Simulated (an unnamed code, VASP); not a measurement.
# Si3N4 (P6_3/m) in two plane-wave programs, part 2 of 2

Aim: how closely do two programs agree when they are given the same cell, functional and k mesh? The cell is taken from a series of runs on this material, whose earlier steps may have relaxed, scaled, displaced or heated it; both programs get it as it stands.

VASP 6.6.1 and the unnamed code.

So far: Set-up; the unnamed code: single point, PBEsol.

**3. VASP: single point, PBEsol**

Level of this step: PBEsol; plane waves and PAW (Si, N) (VASP).

The same cell, functional, mesh and smearing now go to VASP, with its own data sets.

Lines of VASP's logs that name or quote its potential files are left out.

The input, INCAR:

```
SYSTEM = Si3N4
PREC = Accurate
ENCUT = 520
EDIFF = 1E-06
NELM = 120
ISMEAR = -1
SIGMA = 0.01
LREAL = Auto
ALGO = Normal
GGA = PS
NBANDS = 627
LORBIT = 11
LWAVE = .FALSE.
LCHARG = .FALSE.
ISIF = 2
LASPH = .TRUE.
GGA_COMPAT = .FALSE.
EFERMI = MIDGAP
```

The input, POSCAR:

```
Si3N4
1.0
   11.4366837151      6.6029724215      0.0000000000
  -11.4366837151      6.6029724215      0.0000000000
    0.0000000000      0.0000000000     14.5512817439
Si N
90 120
Direct
    0.0195000000      0.8065600000      0.1500000000
    0.3528300000      0.4732200000      0.1500000000
    0.6861700000      0.1398900000      0.1500000000
    0.2129500000      0.0195000000      0.0500000000
    0.5462800000      0.6861700000      0.0500000000
    0.8796100000      0.3528300000      0.0500000000
    0.1398900000      0.4537200000      0.0500000000
    0.4732200000      0.1203900000      0.0500000000
    0.8065600000      0.7870500000      0.0500000000
    0.1934400000      0.2129500000      0.1500000000
    0.5267800000      0.8796100000      0.1500000000
    0.8601100000      0.5462800000      0.1500000000
    0.1203900000      0.6471700000      0.1500000000
    0.4537200000      0.3138300000      0.1500000000
    0.7870500000      0.9805000000      0.1500000000
    0.3138300000      0.8601100000      0.0500000000
    0.6471700000      0.5267800000      0.0500000000
    0.9805000000      0.1934400000      0.0500000000
    0.0195000000      0.8065600000      0.3500000000
    0.3528300000      0.4732200000      0.3500000000
    0.6861700000      0.1398900000      0.3500000000
    0.2129500000      0.0195000000      0.2500000000
    0.5462800000      0.6861700000      0.2500000000
    0.8796100000      0.3528300000      0.2500000000
    0.1398900000      0.4537200000      0.2500000000
    0.4732200000      0.1203900000      0.2500000000
    0.8065600000      0.7870500000      0.2500000000
    0.1934400000      0.2129500000      0.3500000000
    0.5267800000      0.8796100000      0.3500000000
    0.8601100000      0.5462800000      0.3500000000
[... 174 atom lines left out ...]
    0.1198700000      0.2101300000      0.8500000000
    0.4532100000      0.8768000000      0.8500000000
    0.7865400000      0.5434700000      0.8500000000
    0.2430700000      0.7865400000      0.9500000000
    0.5764100000      0.4532100000      0.9500000000
    0.9097400000      0.1198700000      0.9500000000
```

The input, KPOINTS:

```
Automatic mesh
0
Gamma
1 1 1
0 0 0
```

PAW data sets: Si and N (PBE family, release 64).

On the command line:

```console
export OMP_NUM_THREADS=3
mpirun -np 1 vasp_gam
```

Numbers of over 12 decimals in the logs are rounded to 6 here.

What it wrote:

```text
[banner, memory and clock lines left out]
running    1 mpi-ranks, on    1 nodes
[...]
Offloading initialized ...    1 GPUs detected
[...]
|                                                                             |
|               ----> ADVICE to this user running VASP <----                  |
|                                                                             |
|     You enforced a specific xc type in the INCAR file but a different       |
|     [... a line on the potential file left out ...]
|     I HOPE YOU KNOW WHAT YOU ARE DOING!                                     |
|                                                                             |

 LDA part: xc-table for (Slater+PW92), standard interpolation
 POSCAR, INCAR and KPOINTS ok, starting setup
[...]
entering main loop
       N       E                     dE             d eps       ncg     rms          rms(c)
DAV:   1     0.837614183980E+04    0.83761E+04   -0.53321E+05  1270   0.151E+03
DAV:   2    -0.969954873609E+03   -0.93461E+04   -0.87843E+04  1809   0.354E+02
DAV:   3    -0.201015037404E+04   -0.10402E+04   -0.10296E+04  1468   0.121E+02
DAV:   4    -0.204204129637E+04   -0.31891E+02   -0.31758E+02  1564   0.214E+01
[...]
DAV:  14    -0.180570737235E+04   -0.56729E-04   -0.52001E-05  1548   0.772E-03    0.893E-03
DAV:  15    -0.180570738969E+04   -0.17342E-04   -0.26813E-05  1452   0.532E-03    0.486E-03
DAV:  16    -0.180570738972E+04   -0.32407E-07   -0.18526E-06  1100   0.189E-03
   1 F= -.18057074E+04 E0= -.18057074E+04  d E =0.000000E+00
```

From OUTCAR (step 3):

```text
  FREE ENERGIE OF THE ION-ELECTRON SYSTEM (eV)
  ---------------------------------------------------
  free  energy   TOTEN  =     -1805.7073897219 eV

  energy  without entropy=    -1805.7073897219  energy(sigma->0) =    -1805.70738972
```

The run ends at a pressure of 0.23 GPa, with forces up to 0.012 eV/Å.

**4. Comparison**

Known differences besides the potentials themselves: the cutoff is 420 eV in the unnamed code and 520 eV in VASP (PREC = Accurate, projectors in real space); the unnamed code makes its cores anew for this functional, VASP keeps those of its PBE data sets. Total energies have different zeros and are not compared.

Both answers:

```tsv
quantity	unnamed code	VASP	difference
gap on the k mesh (eV)	4.196	4.187	+0.008
```

A gap on the mesh is an upper bound, since the band edges may lie between its points.

**5. Summary of results**

| Item | Value |
| --- | --- |
| difference in gap on the k mesh (single point, PBEsol) | 0.0085 eV |

In words: The difference in gap on the k mesh is 0.0085 eV (single point, PBEsol), within the 0.08 eV picked in this series as the mark of a large difference. How closely two codes agree says nothing of how well the functional describes the real material.

[Lines on the potential files, build, host, timing and source positions are cut from VASP's logs without a mark.]

[Logs are printed without paths, hosts, clocks, repeated set-up lines and the standing remarks that a program may print on its own settings, such as how far it seeks lower states.]

[Hosts, paths, dates, database ids (printed as entryN), source tags and the programs' standing remarks are cut or masked in the printed files.]

[VASP runs that did not converge can be left out without a line of their own.]
